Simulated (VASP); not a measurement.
# V3Re (Fm-3m) in VASP: single point with r2SCAN

Aim: the single point of V3Re with r2SCAN.

Everything below comes from runs of VASP 6.6.1. Logs are shortened: lines on timing, memory, paths and dates and some standing lists are left out, and cuts for length are marked.

## (1) Starting point

It takes space group Fm-3m (No. 225, cubic). Conventional cell: a = 6.003 Å, b = 6.003 Å, c = 6.003 Å, α = 90.00°, β = 90.00°, γ = 90.00°. V (site symmetry -43m) has 4 Re at 2.60 Å and 4 V at 2.60 Å as nearest neighbours. V (site symmetry m-3m) is surrounded by 8 V at 2.60 Å. Re (site symmetry m-3m) has 8 V at 2.60 Å as nearest neighbours.

The cell comes from a database or a generator and needn't be the stable form of this composition.

## (2) Single point, r2SCAN, collinear spin, zero start

POSCAR reads:

```
V3Re
1.0
    0.0000000000      3.0014490000      3.0014490000
    3.0014490000      0.0000000000      3.0014490000
    3.0014490000      3.0014490000      0.0000000000
V Re
3 1
Direct
    0.7500000000      0.7500000000      0.7500000000
    0.2500000000      0.2500000000      0.2500000000
    0.0000000000      0.0000000000      0.0000000000
    0.5000000000      0.5000000000      0.5000000000
```

INCAR.step1 reads:

```
SYSTEM = V3Re
PREC     = Accurate       ! precision mode
ENCUT    = 520            ! plane-wave cutoff, eV
ISMEAR   = -1             ! smearing method
SIGMA    = 0.1            ! smearing width, eV
LREAL    = .False.        ! projectors in reciprocal space
LASPH    = .True.         ! aspherical terms in the spheres
NELM     = 150            ! most SCF steps
ISPIN    = 2              ! spin polarisation
MAGMOM   = 0 0 0 0        ! initial moments
NUPDOWN  = 0.0            ! fixed moment
LMAXMIX  = 4              ! l up to which the mixer works
NBANDS   = 35             ! bands
GGA      = PE             ! functional
ALGO     = Normal         ! electronic algorithm
EDIFF    = 1E-4           ! SCF threshold, eV
LWAVE    = .True.         ! write WAVECAR
LCHARG   = .False.        ! write CHGCAR
```

INCAR.step2 reads:

```
SYSTEM = V3Re
PREC     = Accurate       ! precision mode
ENCUT    = 520            ! plane-wave cutoff, eV
EDIFF    = 1E-7           ! SCF threshold, eV
ISMEAR   = -1             ! smearing method
SIGMA    = 0.1            ! smearing width, eV
LREAL    = .False.        ! projectors in reciprocal space
LASPH    = .True.         ! aspherical terms in the spheres
NELM     = 150            ! most SCF steps
ALGO     = Normal         ! electronic algorithm
ISIF     = 2              ! what is computed and relaxed
LWAVE    = .False.        ! write WAVECAR
LCHARG   = .False.        ! write CHGCAR
ISPIN    = 2              ! spin polarisation
MAGMOM   = 0 0 0 0        ! initial moments
LORBIT   = 11             ! projections on sites
NUPDOWN  = 0.0            ! fixed moment
LMAXMIX  = 4              ! l up to which the mixer works
METAGGA  = R2SCAN         ! meta-GGA
LMIXTAU  = .True.       
NBANDS   = 35             ! bands
ISTART   = 1
```

KPOINTS reads:

```
Automatic mesh
0
Gamma
  7 7 7
  0 0 0
```

Potentials or basis: VASP PAW PBE potentials, release 64 (V_sv, Re).

Started as:

```sh
$ cat potpaw_PBE.64/V_sv/POTCAR potpaw_PBE.64/Re/POTCAR > POTCAR
$ cp INCAR.step1 INCAR
$ mpirun -np 1 vasp_std > vasp.out
$ cp INCAR.step2 INCAR
$ mpirun -np 1 vasp_std > vasp.out
```

OUTCAR:

```text
SYSTEM = V3Re
   PREC = Accurate
   ENCUT = 520
   EDIFF = 1E-7
   ISMEAR = -1
   LREAL = .False.
   LASPH = .True.
   NELM = 150
   ISIF = 2
   ISPIN = 2
   LORBIT = 11
   NUPDOWN = 0.0
   METAGGA = R2SCAN
   ISTART = 1

 ion  position               nearest neighbor table
   1  0.750  0.750  0.750-   4 2.60   4 2.60   4 2.60   3 2.60   4 2.60   3 2.60   3 2.60   3 2.60

   2  0.250  0.250  0.250-   3 2.60   3 2.60   3 2.60   3 2.60   4 2.60   4 2.60   4 2.60   4 2.60

   3  0.000  0.000  0.000-   1 2.60   1 2.60   1 2.60   1 2.60   2 2.60   2 2.60   2 2.60   2 2.60
                             4 3.00   4 3.00   4 3.00   4 3.00   4 3.00   4 3.00
   4  0.500  0.500  0.500-   2 2.60   2 2.60   2 2.60   1 2.60   2 2.60   1 2.60   1 2.60   1 2.60
                             3 3.00   3 3.00   3 3.00   3 3.00   3 3.00   3 3.00

  LATTYP: Found a face centered cubic cell.
 ALAT       =     6.0028980000

  Lattice vectors:

 A1 = (   0.0000000000,   3.0014490000,   3.0014490000)
 A2 = (   3.0014490000,   0.0000000000,   3.0014490000)
 A3 = (   3.0014490000,   3.0014490000,   0.0000000000)

Analysis of symmetry for initial positions (statically):
=====================================================================
 Subroutine PRICEL returns:
 Original cell was already a primitive cell.

 Routine SETGRP: Setting up the symmetry group for a
 face centered cubic supercell.

 Subroutine GETGRP returns: Found 48 space group operations
 (whereof 48 operations were pure point group operations)
 out of a pool of 48 trial point group operations.

The static configuration has the point symmetry O_h .

Analysis of symmetry for dynamics (positions and initial velocities):
=====================================================================
 Subroutine PRICEL returns:
 Original cell was already a primitive cell.

 Routine SETGRP: Setting up the symmetry group for a
 face centered cubic supercell.

 Subroutine GETGRP returns: Found 48 space group operations
 (whereof 48 operations were pure point group operations)
 out of a pool of 48 trial point group operations.

The dynamic configuration has the point symmetry O_h .

Analysis of structural, dynamic, and magnetic symmetry:
=====================================================================
 Subroutine PRICEL returns:
 Original cell was already a primitive cell.

 Routine SETGRP: Setting up the symmetry group for a
 face centered cubic supercell.

 Subroutine GETGRP returns: Found 48 space group operations
 (whereof 48 operations were pure point group operations)
 out of a pool of 48 trial point group operations.

The overall configuration has the point symmetry O_h .

 Subroutine INISYM returns: Found 48 space group operations
 (whereof 48 operations are pure point group operations),
 and found     1 'primitive' translations

----------------------------------------------------------------------------------------

                                     Primitive cell

  volume of cell :      54.0783

  direct lattice vectors                    reciprocal lattice vectors
     0.000000000  3.001449000  3.001449000    -0.166586206  0.166586206  0.166586206
     3.001449000  0.000000000  3.001449000     0.166586206 -0.166586206  0.166586206
     3.001449000  3.001449000  0.000000000     0.166586206  0.166586206 -0.166586206

  length of vectors
     4.244689883  4.244689883  4.244689883     0.288535772  0.288535772  0.288535772

  position of ions in fractional coordinates (direct lattice)
     0.750000000  0.750000000  0.750000000
     0.250000000  0.250000000  0.250000000
     0.000000000  0.000000000  0.000000000
     0.500000000  0.500000000  0.500000000

  ion indices of the primitive-cell ions
   primitive index   ion index
                 1           1
                 2           2
                 3           3
                 4           4

----------------------------------------------------------------------------------------

 KPOINTS: Automatic mesh

Automatic generation of k-mesh.
 Grid dimensions read from file:
 generate k-points for:    7    7    7

 Generating k-lattice:

  Cartesian coordinates                     Fractional coordinates (reciprocal lattice)
    -0.023798029  0.023798029  0.023798029     0.142857143  0.000000000  0.000000000
     0.023798029 -0.023798029  0.023798029     0.000000000  0.142857143  0.000000000
     0.023798029  0.023798029 -0.023798029     0.000000000  0.000000000  0.142857143

  Length of vectors
     0.041219396  0.041219396  0.041219396

  Shift w.r.t. Gamma in fractional coordinates (k-lattice)
     0.000000000  0.000000000  0.000000000

 Subroutine IBZKPT returns following result:
 ===========================================

 Found     20 irreducible k-points:

 Following reciprocal coordinates:
            Coordinates               Weight
  0.000000  0.000000  0.000000      1.000000
  0.142857  0.000000  0.000000      8.000000
  0.285714  0.000000  0.000000      8.000000
  0.428571  0.000000  0.000000      8.000000
  0.142857  0.142857  0.000000      6.000000
  0.285714  0.142857  0.000000     24.000000
[... 12 lines left out ...]
 -0.428571  0.428571  0.142857     24.000000
 -0.285714  0.428571  0.142857     24.000000
   k-points           NKPTS =     20   k-points in BZ     NKDIM =     20   number of bands    NBANDS=     35
   number of dos      NEDOS =    301   number of ions     NIONS =      4
   total plane-waves  NPLWV =  32768
   dimension x,y,z NGX =    32 NGY =   32 NGZ =   32
   dimension x,y,z NGXF=    64 NGYF=   64 NGZF=   64
   ions per type =               3   1
   NGX,Y,Z   is equivalent  to a cutoff of  12.53, 12.53, 12.53 a.u.
   NGXF,Y,Z  is equivalent  to a cutoff of  25.07, 25.07, 25.07 a.u.
 SYSTEM =  V3Re
   PREC   = accura    normal or accurate (medium, high low for compatibility)
   ISTART =      1    job   : 0-new  1-cont  2-samecut
   ICHARG =      0    charge: 1-file 2-atom 10-const
   ISPIN  =      2    spin polarized calculation?
   LNONCOLLINEAR =      F non collinear calculations
   LSORBIT =      F    spin-orbit coupling
   LASPH  =      T    aspherical Exc in radial PAW
   ENCUT  =  520.0 eV  38.22 Ry    6.18 a.u.   7.89  7.89  7.89*2*pi/ulx,y,z
   NELM   =    150;   NELMIN=  2; NELMDL=  0     # of ELM steps
   EDIFF  = 0.1E-06   stopping-criterion for ELM
   LREAL  =      F    real-space projection
   EDIFFG = 0.1E-05   stopping-criterion for IOM
   NSW    =      0    number of steps for IOM
   IBRION =     -1    ionic relax: 0-MD 1-quasi-New 2-CG
   NFREE  =      0    steps in history (QN), initial steepest desc. (CG)
   ISIF   =      2    stress and relaxation
   ISYM   =      2    0-nonsym 1-usesym 2-fastsym
   POTIM  = 0.5000    time-step for ionic-motion
   TEBEG  =    0.0;   TEEND  =   0.0 temperature during run
   PSTRESS=    0.0 pullay stress
   NELECT =      46.0000    total number of electrons
   NUPDOWN=       0.0000    fix difference up-down
   EMIN   =  10.00;   EMAX   =-10.00  energy-range for DOS
   EFERMI =   0.00;   METHOD = LEGACY
   ISMEAR =    -1;   SIGMA  =   0.10  broadening in eV -4-tet -1-fermi 0-gaus
   EFERMI_NEDOS =   21; number of points for ismear=-14 and -15
   IALGO  =     38    algorithm
   IMIX   =      4    mixing-type and parameters
     AMIX     =   0.40;   BMIX     =  1.00
     AMIX_MAG =   1.60;   BMIX_MAG =  1.00
  volume/ion in A,a.u.               =      13.52        91.23
  Fermi-wavevector in a.u.,A,eV,Ry     =   1.551148  2.931244 32.736421  2.406059
  Thomas-Fermi vector in A             =   2.655709
   LORBIT       =     11    0 simple, 1 ext, 2 COOP (PROOUT), +10 PAW based schemes
   METAGGA = R2SCAN    functional components
   LHFCALC =     F    Hartree Fock is set to
   AEXX    =    0.0000 exact exchange contribution
   IVDW    =     0    specifies the selected vdW correction
   LEPSILON=     F    determine dielectric tensor
   LRPA    =     F    only Hartree local field effects (RPA)
 spin polarized calculation
  energy-cutoff  :      520.00
  volume of cell :       54.08
 maximum number of plane-waves:      1468
   NGX = 15   NGY = 15   NGZ = 15

 number of electron      46.0000025 magnetization      -0.0000000

 number of electron      46.0000025 magnetization       0.0000000

 Free energy of the ion-electron system (eV)
  ---------------------------------------------------
  ext. energy  EPLUGINS =         0.00000000
  ---------------------------------------------------
  free energy    TOTEN  =       -96.15680822 eV

  energy without entropy =      -96.03071626  energy(sigma->0) =      -96.09376224

 E-fermi :   9.3820     XC(G=0): -14.4363

 val. band max:        9.3408287300   @ k =   0.4286   0.1429   0.0000
 cond. band min:       9.4089713076   @ k =  -0.4286   0.4286   0.0000
 fundamental gap:      0.0681425775
 Fermi energy:         9.3819690196

 spin component 1

 k-point     1 :       0.0000    0.0000    0.0000
  band No.  band energies     occupation
      1     -57.0156      1.00000
      2     -56.8933      1.00000
      3     -56.7404      1.00000
      4     -29.7971      1.00000
      5     -29.7971      1.00000
      6     -29.7970      1.00000
[... 749 lines left out ...]
     34      13.4895      0.00000
     35      13.6219      0.00000
 Fermi energy:         9.3819697857

 spin component 2

 k-point     1 :       0.0000    0.0000    0.0000
  band No.  band energies     occupation
      1     -57.0156      1.00000
      2     -56.8933      1.00000
      3     -56.7404      1.00000
      4     -29.7971      1.00000
      5     -29.7971      1.00000
      6     -29.7970      1.00000
[... 749 lines left out ...]
     34      13.4895      0.00000
     35      13.6219      0.00000

------------------------ aborting loop because EDIFF is reached ----------------------------------------

  FORCE on cell =-STRESS in cart. coord.  units (eV):
  Direction    XX          YY          ZZ          XY          YZ          ZX
  --------------------------------------------------------------------------------------
  -------------------------------------------------------------------------------------
  Total       -0.1914459     -0.1914459     -0.1914459      0.0000000     -0.0000000     -0.0000000
  in kB       -5.6719663     -5.6719663     -5.6719663      0.0000000     -0.0000000     -0.0000000
  external PRESSURE =      -5.6719663 kB  Pullay stress =       0.0000000 kB

 VOLUME and BASIS-vectors are now :
 -----------------------------------------------------------------------------
  energy-cutoff  :      520.00
  volume of cell :       54.08
      direct lattice vectors                 reciprocal lattice vectors
     0.000000000  3.001449000  3.001449000    -0.166586206  0.166586206  0.166586206
     3.001449000  0.000000000  3.001449000     0.166586206 -0.166586206  0.166586206
     3.001449000  3.001449000  0.000000000     0.166586206  0.166586206 -0.166586206

 POSITION                                       TOTAL-FORCE (eV/Angst)
 -----------------------------------------------------------------------------------
      4.50217      4.50217      4.50217         0.000000      0.000000      0.000000
      1.50072      1.50072      1.50072        -0.000000     -0.000000     -0.000000
      0.00000      0.00000      0.00000        -0.000000      0.000000     -0.000000
      3.00145      3.00145      3.00145        -0.000000      0.000000     -0.000000
 -----------------------------------------------------------------------------------
    total drift:                                0.000000     -0.000000      0.000000

  FREE ENERGIE OF THE ION-ELECTRON SYSTEM (eV)
  ---------------------------------------------------
  free  energy   TOTEN  =       -96.1568082223 eV

  energy  without entropy=      -96.0307162601  energy(sigma->0) =      -96.09376224

 total charge

# of ion       s       p       d       tot
------------------------------------------
    1        2.334   6.267   3.067  11.668
    2        2.334   6.267   3.067  11.668
    3        2.318   6.238   3.066  11.622
    4        0.666   0.631   4.867   6.165
--------------------------------------------------
tot          7.652  19.402  14.068  41.122

 magnetization (x)

# of ion       s       p       d       tot
------------------------------------------
    1       -0.000  -0.000  -0.000  -0.000
    2       -0.000  -0.000  -0.000  -0.000
    3       -0.000   0.000   0.000   0.000
    4        0.000   0.000   0.000   0.000
--------------------------------------------------
tot         -0.000   0.000   0.000  -0.000
```

Run time: 5.6 min. Hardware: 1 thread of AMD EPYC 7R13 (Zen 3), shared host; peak memory 0.22 GiB.

Results:

```yaml
Free_energy: -96.1568 eV
Pressure: -0.6 GPa
Net_moment: 0.00 μB per cell
Valence_electrons_inside_the_program's_atomic_spheres: V 11.67, 11.62; Re 6.17
```

Caveat: the PAW data sets were made with another functional, which shifts forces and pressure a little; the total moment is fixed, so each spin has its own Fermi level.
